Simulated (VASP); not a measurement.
# A VASP study of PW (PBEsol): structure first, properties next, part 3 of 4

How well does PBEsol reproduce what experiment finds for PW? The cell is relaxed first, and properties follow on it. The start is a cell from a database of measured crystal structures.

VASP 6.6.1; PBEsol; plane waves and PAW (P, W).

So far. Step 3 (Second relaxation): It ends with a largest force of 0.005 eV/Å and a pressure of 0.00 GPa. The volume moved by under 0.01 %: the run met its threshold at the first step. Step 4 (Density, ELF and potential (PBEsol)): In this run the pressure is 0.00 GPa, small enough to go on. The relaxed cell has a, b, c = 5.682, 3.220, 6.224 Å (conventional setting).

## Step 5: Bands along the symmetry lines (PBEsol)

Levels along the symmetry lines show where the bands peak and cross; KPOINTS_OPT computes them in the converged potential.

INCAR reads:

```
SYSTEM = PW
PREC = Accurate
ENCUT = 400
EDIFF = 1E-06
NELM = 100
ISMEAR = 0
SIGMA = 0.05
LREAL = .FALSE.
ALGO = Normal
GGA = PS
NBANDS = 42
LASPH = .TRUE.
LORBIT = 11
LWAVE = .FALSE.
LCHARG = .FALSE.
KPAR = 4
```

POSCAR reads:

```
PW
1.0
    5.6824651859      0.0000000000      0.0000000000
    0.0000000000      3.2196163211      0.0000000000
    0.0000000000      0.0000000000      6.2242241985
P W
4 4
Direct
    0.8191959534      0.7500000000      0.5645695826
    0.1808040466      0.2500000000      0.4354304174
    0.6808040466      0.2500000000      0.0645695826
    0.3191959534      0.7500000000      0.9354304174
    0.9869603303      0.7500000000      0.1879494890
    0.0130396697      0.2500000000      0.8120505110
    0.5130396697      0.2500000000      0.6879494890
    0.4869603303      0.7500000000      0.3120505110
```

KPOINTS reads:

```
Automatic mesh
0
Gamma
5 8 5
0 0 0
```

KPOINTS_OPT reads:

```
Line mode
12
Line-mode
Reciprocal
  0.00000000   0.00000000   0.00000000 GAMMA
  0.00000000  -0.50000000   0.00000000 X

  0.00000000  -0.50000000   0.00000000 X
 -0.50000000  -0.50000000   0.00000000 S

 -0.50000000  -0.50000000   0.00000000 S
 -0.50000000   0.00000000   0.00000000 Y

 -0.50000000   0.00000000   0.00000000 Y
  0.00000000   0.00000000   0.00000000 GAMMA

  0.00000000   0.00000000   0.00000000 GAMMA
  0.00000000   0.00000000  -0.50000000 Z

  0.00000000   0.00000000  -0.50000000 Z
  0.00000000  -0.50000000  -0.50000000 U

  0.00000000  -0.50000000  -0.50000000 U
 -0.50000000  -0.50000000  -0.50000000 R

 -0.50000000  -0.50000000  -0.50000000 R
 -0.50000000   0.00000000  -0.50000000 T

 -0.50000000   0.00000000  -0.50000000 T
  0.00000000   0.00000000  -0.50000000 Z

 -0.50000000   0.00000000   0.00000000 Y
 -0.50000000   0.00000000  -0.50000000 T

  0.00000000  -0.50000000  -0.50000000 U
  0.00000000  -0.50000000   0.00000000 X

 -0.50000000  -0.50000000   0.00000000 S
 -0.50000000  -0.50000000  -0.50000000 R
```

The projector-augmented-wave data sets are P and W (PBE family, release 64).

The run is started by

```sh
$ mpirun -np 4 vasp_std
```

Output:

```text
[... set-up lines as in an earlier step ...]
 entering main loop
       N       E                     dE             d eps       ncg     rms          rms(c)
DAV:   1     0.110151794481E+03    0.11015E+03   -0.16033E+04  3780   0.760E+02
DAV:   2    -0.747055219397E+02   -0.18486E+03   -0.17287E+03  4370   0.204E+02
DAV:   3    -0.855593251924E+02   -0.10854E+02   -0.10440E+02  5120   0.428E+01
DAV:   4    -0.857617127560E+02   -0.20239E+00   -0.20112E+00  4744   0.651E+00
DAV:   5    -0.857657697554E+02   -0.40570E-02   -0.40499E-02  5030   0.773E-01    0.523E+01
DAV:   6    -0.827435138149E+02    0.30223E+01   -0.50756E+00  5272   0.937E+00    0.221E+01
DAV:   7    -0.822948357274E+02    0.44868E+00   -0.10167E+00  4440   0.402E+00    0.855E+00
DAV:   8    -0.822545191811E+02    0.40317E-01   -0.15301E-01  4858   0.142E+00    0.792E-01
DAV:   9    -0.822492942691E+02    0.52249E-02   -0.10985E-02  4256   0.415E-01    0.633E-01
DAV:  10    -0.822491802567E+02    0.11401E-03   -0.41242E-03  4864   0.234E-01    0.200E-01
DAV:  11    -0.822490436949E+02    0.13656E-03   -0.66898E-04  4398   0.946E-02    0.814E-02
DAV:  12    -0.822490520736E+02   -0.83787E-05   -0.55134E-05  4338   0.296E-02    0.377E-02
DAV:  13    -0.822490438626E+02    0.82110E-05   -0.22138E-05  4396   0.182E-02    0.548E-03
DAV:  14    -0.822490436810E+02    0.18165E-06   -0.24548E-06  3404   0.592E-03
   1 F= -.82249044E+02 E0= -.82246905E+02  d E =-.427730E-02
 Start KPOINTS_OPT (optional k-point list driver)
k-point batch [1-45\144]
       N       E                     dE             ncg
DAV:   1     0.168612269824E+05   -0.22829E+05     3780
DAV:   2     0.848373265607E+04   -0.83775E+04     4468
DAV:   3     0.800715030272E+04   -0.47658E+03     4968
DAV:   4     0.799911831281E+04   -0.80320E+01     4690
DAV:   5     0.799896653409E+04   -0.15178E+00     4862
DAV:   6     0.799896230562E+04   -0.42285E-02     4756
DAV:   7     0.799896218342E+04   -0.12220E-03     4882
DAV:   8     0.799896217832E+04   -0.50971E-05     3650
DAV:   9     0.799896217804E+04   -0.27738E-06     3178
[...]
k-point batch [136-144\144]
       N       E                     dE             ncg
DAV:   1     0.353985818335E+05   -0.10046E+05      756
DAV:   2     0.338007697651E+05   -0.15978E+04      902
DAV:   3     0.337166074690E+05   -0.84162E+02     1016
DAV:   4     0.337155342004E+05   -0.10733E+01      874
DAV:   5     0.337155151333E+05   -0.19067E-01     1012
DAV:   6     0.337155147429E+05   -0.39038E-03      896
DAV:   7     0.337155147379E+05   -0.50366E-05     1000
DAV:   8     0.337155147378E+05   -0.14174E-06      626
```

It took 59 s on 4 MPI ranks of Intel Xeon 6975P-C (Granite Rapids), shared host; peak memory 1.2 GiB; 3.9 min of CPU time.

From OUTCAR (step 5):

```text
   k-points           NKPTS =     45   k-points in BZ     NKDIM =     45   number of bands    NBANDS=     42

   NELECT =      44.0000    total number of electrons

 E-fermi :   9.5309

 k-point     1 :       0.0000    0.0000    0.0000
  band No.  band energies     occupation
    ...
     19       8.4366      2.00000
     20       8.5898      2.00000
     21       8.6024      2.00000
     22       8.8155      2.00000
     23       9.0602      2.00000
     24      10.0599      0.00000
     25      10.4795      0.00000
     26      10.6970      0.00000
     27      10.9131      0.00000
     28      11.3152      0.00000
    ...

  Total       -0.0133949      0.0023632      0.0147141      0.0000000      0.0000000      0.0000000
  in kB       -0.1884623      0.0332494      0.2070227      0.0000000      0.0000000      0.0000000
  external PRESSURE =       0.0172699 kB  Pullay stress =       0.0000000 kB

 POSITION                                       TOTAL-FORCE (eV/Angst)
 -----------------------------------------------------------------------------------
      4.65505      2.41471      3.51401        -0.002877      0.000000     -0.001608
      1.02741      0.80490      2.71022         0.002877      0.000000      0.001608
      3.86865      0.80490      0.40190         0.002877     -0.000000     -0.001608
      1.81382      2.41471      5.82233        -0.002877     -0.000000      0.001608
      5.60837      2.41471      1.16984         0.002646     -0.000000     -0.004625
      0.07410      0.80490      5.05438        -0.002646     -0.000000      0.004625
      2.91533      0.80490      4.28195        -0.002646      0.000000     -0.004625
      2.76714      2.41471      1.94227         0.002646      0.000000      0.004625
 -----------------------------------------------------------------------------------
    total drift:                                0.000000     -0.000000      0.000000

  FREE ENERGIE OF THE ION-ELECTRON SYSTEM (eV)
  ---------------------------------------------------
  free  energy   TOTEN  =       -82.2490436810 eV

  energy  without entropy=      -82.2447663798  energy(sigma->0) =      -82.24690503

[... 10 parts as in an earlier step ...]

[... 6 further parts left out ...]
```

Spin-orbit coupling is off here; with elements this heavy it splits and shifts levels by tenths of an eV or more.

This step gave:

```yaml
bands: 42
pressure: 0.001727 GPa
```

The electronic bands at the labelled points (eV, zero at the Fermi level; # counts the bands kept):

```csv
point,#15,#16,#17,#18,#19,#20,#21,#22
Γ,-1.09,-0.94,-0.93,-0.72,-0.47,0.53,0.95,1.17
0.45 of the way,-1.56,-1.36,-1.27,-0.41,-0.16,0.51,0.75,1.48
X,-2.57,-2.57,-0.36,-0.36,-0.03,-0.03,2.17,2.17
0.55 of the way,-2.47,-2.47,0.24,0.24,0.62,0.62,2.26,2.26
S,-2.59,-2.59,0.99,0.99,0.99,0.99,2.42,2.42
0.45 of the way,-2.02,-2.02,-0.29,-0.29,0.68,0.68,1.77,1.77
Y,-1.35,-1.35,-0.51,-0.51,0.59,0.59,1.39,1.39
0.45 of the way,-1.33,-1.19,-1.05,-0.04,-0.04,0.65,1.08,1.18
Γ,-1.09,-0.94,-0.93,-0.72,-0.47,0.53,0.95,1.17
0.45 of the way,-1.83,-1.47,-1.03,-0.57,-0.22,0.21,0.62,1.49
Z,-1.82,-1.82,-1.44,-1.44,0.10,0.10,1.01,1.01
0.55 of the way,-1.33,-1.33,-0.97,-0.97,0.69,0.69,1.25,1.25
U,-1.85,-1.85,-0.54,-0.54,0.57,0.57,2.29,2.29
0.55 of the way,-1.90,-1.90,-0.11,-0.11,0.44,0.44,2.27,2.27
R,-2.15,-2.15,0.37,0.37,0.37,0.37,2.23,2.23
0.55 of the way,-1.89,-1.89,-1.14,-1.14,0.57,0.57,1.14,1.14
T,-1.60,-1.60,-0.79,-0.79,0.40,0.40,0.79,0.79
0.55 of the way,-1.68,-1.68,-1.25,-1.25,0.33,0.33,0.89,0.89
Z,-1.82,-1.82,-1.44,-1.44,0.10,0.10,1.01,1.01
jump to Y,-1.35,-1.35,-0.51,-0.51,0.59,0.59,1.39,1.39
0.45 of the way,-1.46,-1.46,-0.64,-0.64,0.75,0.75,0.96,0.96
T,-1.60,-1.60,-0.79,-0.79,0.40,0.40,0.79,0.79
jump to U,-1.85,-1.85,-0.54,-0.54,0.57,0.57,2.29,2.29
0.45 of the way,-1.97,-1.97,-0.67,-0.67,0.41,0.41,2.21,2.21
X,-2.57,-2.57,-0.36,-0.36,-0.03,-0.03,2.17,2.17
jump to S,-2.59,-2.59,0.99,0.99,0.99,0.99,2.42,2.42
```

Of the projections kept (P, W), the largest for each band there; the rest of the weight can lie on other orbitals:

```csv
point,#15,#16,#17,#18,#19,#20,#21,#22
Γ,W 0.98,W 0.80,W 0.68,W 0.96,W 0.73,W 0.88,P 0.57,W 0.85
X,W 0.87,W 0.87,W 0.97,W 0.97,W 0.94,W 0.94,W 0.97,W 0.97
S,W 0.89,W 0.89,W 0.97,W 0.97,W 0.97,W 0.97,W 0.97,W 0.96
Y,W 0.96,W 0.96,W 0.97,W 0.97,W 0.62,W 0.62,W 0.93,W 0.93
Γ,W 0.98,W 0.80,W 0.68,W 0.96,W 0.73,W 0.88,P 0.57,W 0.85
Z,W 0.86,W 0.86,W 0.90,W 0.90,W 0.92,W 0.92,W 0.98,W 0.98
```

There is no gap at this level.

## Step 6: Total and projected DOS (PBEsol)

Here the states are counted by energy and projected on the atoms. The mesh is finer than in the run before.

INCAR, as its differences from that of step 5:

```diff
@@ -5,3 +5,3 @@
 NELM = 100
-ISMEAR = 0
+ISMEAR = -5
 SIGMA = 0.05
@@ -16 +16,2 @@
 KPAR = 4
+NEDOS = 2001
```

POSCAR is that of step 5.

KPOINTS reads:

```
Automatic mesh
0
Gamma
7 12 7
0 0 0
```

The run is started by

```sh
$ mpirun -np 4 vasp_std
```

Output:

```text
[... set-up lines as in an earlier step ...]
 entering main loop
       N       E                     dE             d eps       ncg     rms          rms(c)
DAV:   1     0.109183268055E+03    0.10918E+03   -0.16031E+04  9408   0.760E+02
DAV:   2    -0.747924945346E+02   -0.18398E+03   -0.17198E+03 10942   0.204E+02
DAV:   3    -0.855683322294E+02   -0.10776E+02   -0.10372E+02 12712   0.425E+01
DAV:   4    -0.857646890954E+02   -0.19636E+00   -0.19527E+00 11808   0.634E+00
DAV:   5    -0.857684894612E+02   -0.38004E-02   -0.37865E-02 12360   0.762E-01    0.523E+01
DAV:   6    -0.827512928216E+02    0.30172E+01   -0.50454E+00 13156   0.937E+00    0.221E+01
DAV:   7    -0.823028047526E+02    0.44849E+00   -0.10190E+00 10844   0.403E+00    0.854E+00
DAV:   8    -0.822626656620E+02    0.40139E-01   -0.15278E-01 12254   0.142E+00    0.788E-01
DAV:   9    -0.822573912102E+02    0.52745E-02   -0.10875E-02 10558   0.414E-01    0.633E-01
DAV:  10    -0.822572669621E+02    0.12425E-03   -0.41482E-03 12170   0.234E-01    0.201E-01
DAV:  11    -0.822571291949E+02    0.13777E-03   -0.67471E-04 10736   0.949E-02    0.821E-02
DAV:  12    -0.822571397357E+02   -0.10541E-04   -0.57553E-05 10796   0.302E-02    0.372E-02
DAV:  13    -0.822571321764E+02    0.75592E-05   -0.23224E-05 10860   0.187E-02    0.540E-03
DAV:  14    -0.822571322355E+02   -0.59117E-07   -0.26076E-06  8516   0.608E-03
   1 F= -.82257132E+02 E0= -.82257132E+02  d E =0.000000E+00
 -----------------------------------------------------------------------------
|                                                                             |
|           W    W    AA    RRRRR   N    N  II  N    N   GGGG   !!!           |
|           W    W   A  A   R    R  NN   N  II  NN   N  G    G  !!!           |
|           W    W  A    A  R    R  N N  N  II  N N  N  G       !!!           |
|           W WW W  AAAAAA  RRRRR   N  N N  II  N  N N  G  GGG   !            |
|           WW  WW  A    A  R   R   N   NN  II  N   NN  G    G                |
|           W    W  A    A  R    R  N    N  II  N    N   GGGG   !!!           |
|                                                                             |
|     Tetrahedron method does not include variations of the Fermi             |
|     occupations, so forces and stress will be inaccurate. We suggest        |
|     using a different smearing scheme ISMEAR = 1 or 2 for metals in         |
|     relaxations.                                                            |
|                                                                             |
 -----------------------------------------------------------------------------
```

It took 48 s on 4 MPI ranks; peak memory 1.5 GiB; 3.1 min of CPU time.

Parts of OUTCAR (step 6):

```text
   k-points           NKPTS =    112   k-points in BZ     NKDIM =    112   number of bands    NBANDS=     42

   NELECT =      44.0000    total number of electrons

 E-fermi :   9.5497

 k-point     1 :       0.0000    0.0000    0.0000
  band No.  band energies     occupation
    ...
     19       8.4392      2.00000
     20       8.5882      2.00000
     21       8.6024      2.00000
     22       8.8139      2.00000
     23       9.0622      2.17177
     24      10.0600      0.00000
     25      10.4783      0.00000
     26      10.6964      0.00000
     27      10.9137      0.00000
     28      11.3195      0.00000
    ...

  Total       -0.0901493      0.1005760     -0.0166691     -0.0000000      0.0000000      0.0000000
  in kB       -1.2683728      1.4150723     -0.2345285     -0.0000000      0.0000000      0.0000000
  external PRESSURE =      -0.0292764 kB  Pullay stress =       0.0000000 kB

 POSITION                                       TOTAL-FORCE (eV/Angst)
 -----------------------------------------------------------------------------------
      4.65505      2.41471      3.51401        -0.034478      0.000000      0.007305
      1.02741      0.80490      2.71022         0.034478     -0.000000     -0.007305
      3.86865      0.80490      0.40190         0.034478      0.000000      0.007305
      1.81382      2.41471      5.82233        -0.034478      0.000000     -0.007305
      5.60837      2.41471      1.16984        -0.025319      0.000000     -0.013966
      0.07410      0.80490      5.05438         0.025319      0.000000      0.013966
      2.91533      0.80490      4.28195         0.025319      0.000000     -0.013966
      2.76714      2.41471      1.94227        -0.025319     -0.000000      0.013966
 -----------------------------------------------------------------------------------
    total drift:                                0.000000     -0.000000      0.000000

  FREE ENERGIE OF THE ION-ELECTRON SYSTEM (eV)
  ---------------------------------------------------
  free  energy   TOTEN  =       -82.2571322355 eV

  energy  without entropy=      -82.2571322355  energy(sigma->0) =      -82.25713224

[... 7 parts as in an earlier step ...]

[... 9 further parts left out ...]
```

With tetrahedra the forces and stress of a metal are not exact derivatives of the energy.

Numbers from this step:

| Property | Result |
| --- | --- |
| irreducible k-points | 112 |
| free energy (TOTEN) | -82.2571 eV |
| Fermi energy | 9.550 eV |
| pressure | -0.002928 GPa |
| DOS at the Fermi level | 3.415 states/eV/cell |

The density of states has structure finer than the step of the table below, so its rows give means over 1 eV, whole bins alone (the curve runs from -12.0 to 2.93 eV). Peaks (eV: height): total -11.3: 8.12, -4.6: 8.38, -3.8: 8.71, 2.2: 9.17; W d -3.8: 4.21, -2.5: 4.17, 0.5: 5.11, 2.2: 6.29; P p -7.1: 1.39, -4.6: 1.85, -3.8: 1.53, -3.4: 1.29; W p -11.3: 0.495, -4.6: 0.568, -3.4: 0.843, -3.0: 0.658; W s -11.4: 0.343, -7.1: 0.766, -6.6: 0.476, 2.3: 0.338.

States under -12.0 eV and over 2.9 eV are left out. The density of states by energy, zero at the Fermi level; means over each step; values in states/eV/cell:

```csv
energy (eV),total,W d,P p,W p,W s,P s
-11,2.85,0.394,0.0342,0.191,0.0981,1.37
-10,0,0,0,0,0,0
-9,0.0113,0.00171,0.00221,2.2e-4,0.00343,2.1e-4
-8,1.86,0.386,0.394,0.0718,0.359,0.0336
-7,4.28,1.11,0.962,0.233,0.536,0.0918
-6,3.17,1.01,0.719,0.203,0.248,0.0592
-5,5.51,2.18,1.24,0.367,0.237,0.0550
-4,6.56,3.07,1.22,0.542,0.146,0.0613
-3,5.28,2.78,0.703,0.528,0.0527,0.0354
-2,4.67,3.10,0.340,0.262,0.0385,0.0199
-1,2.78,1.94,0.179,0.100,0.0234,0.0132
0,4.00,2.82,0.201,0.132,0.0507,0.0459
1,4.23,3.06,0.245,0.120,0.0385,0.0675
2,5.53,3.81,0.369,0.123,0.167,0.254
```

The finer mesh and the other smearing move the Fermi level by +0.02 eV from the 5×8×5 run, a small shift, which tests the Fermi level alone. Of the states within 0.3 eV of the Fermi level, the largest shares in the PAW spheres are W d 70 %. The rest lies in smaller channels or between the spheres.

[end of part 3 of 4]

[Lines on the potential files, build, host, timing and source positions are cut from VASP's logs without a mark.]

[Logs are printed without paths, hosts, clocks, repeated set-up lines and the standing remarks that a program may print on its own settings, such as how far it seeks lower states.]

[Hosts, paths, dates, database ids (printed as entryN), source tags and the programs' standing remarks are cut or masked in the printed files.]

[A measured line is paired with the nearest computed mode of its activity, which favours agreement.]

[In band tables of VASP the shares of atoms and orbitals are scaled to a sum of 1 inside the atoms' spheres.]
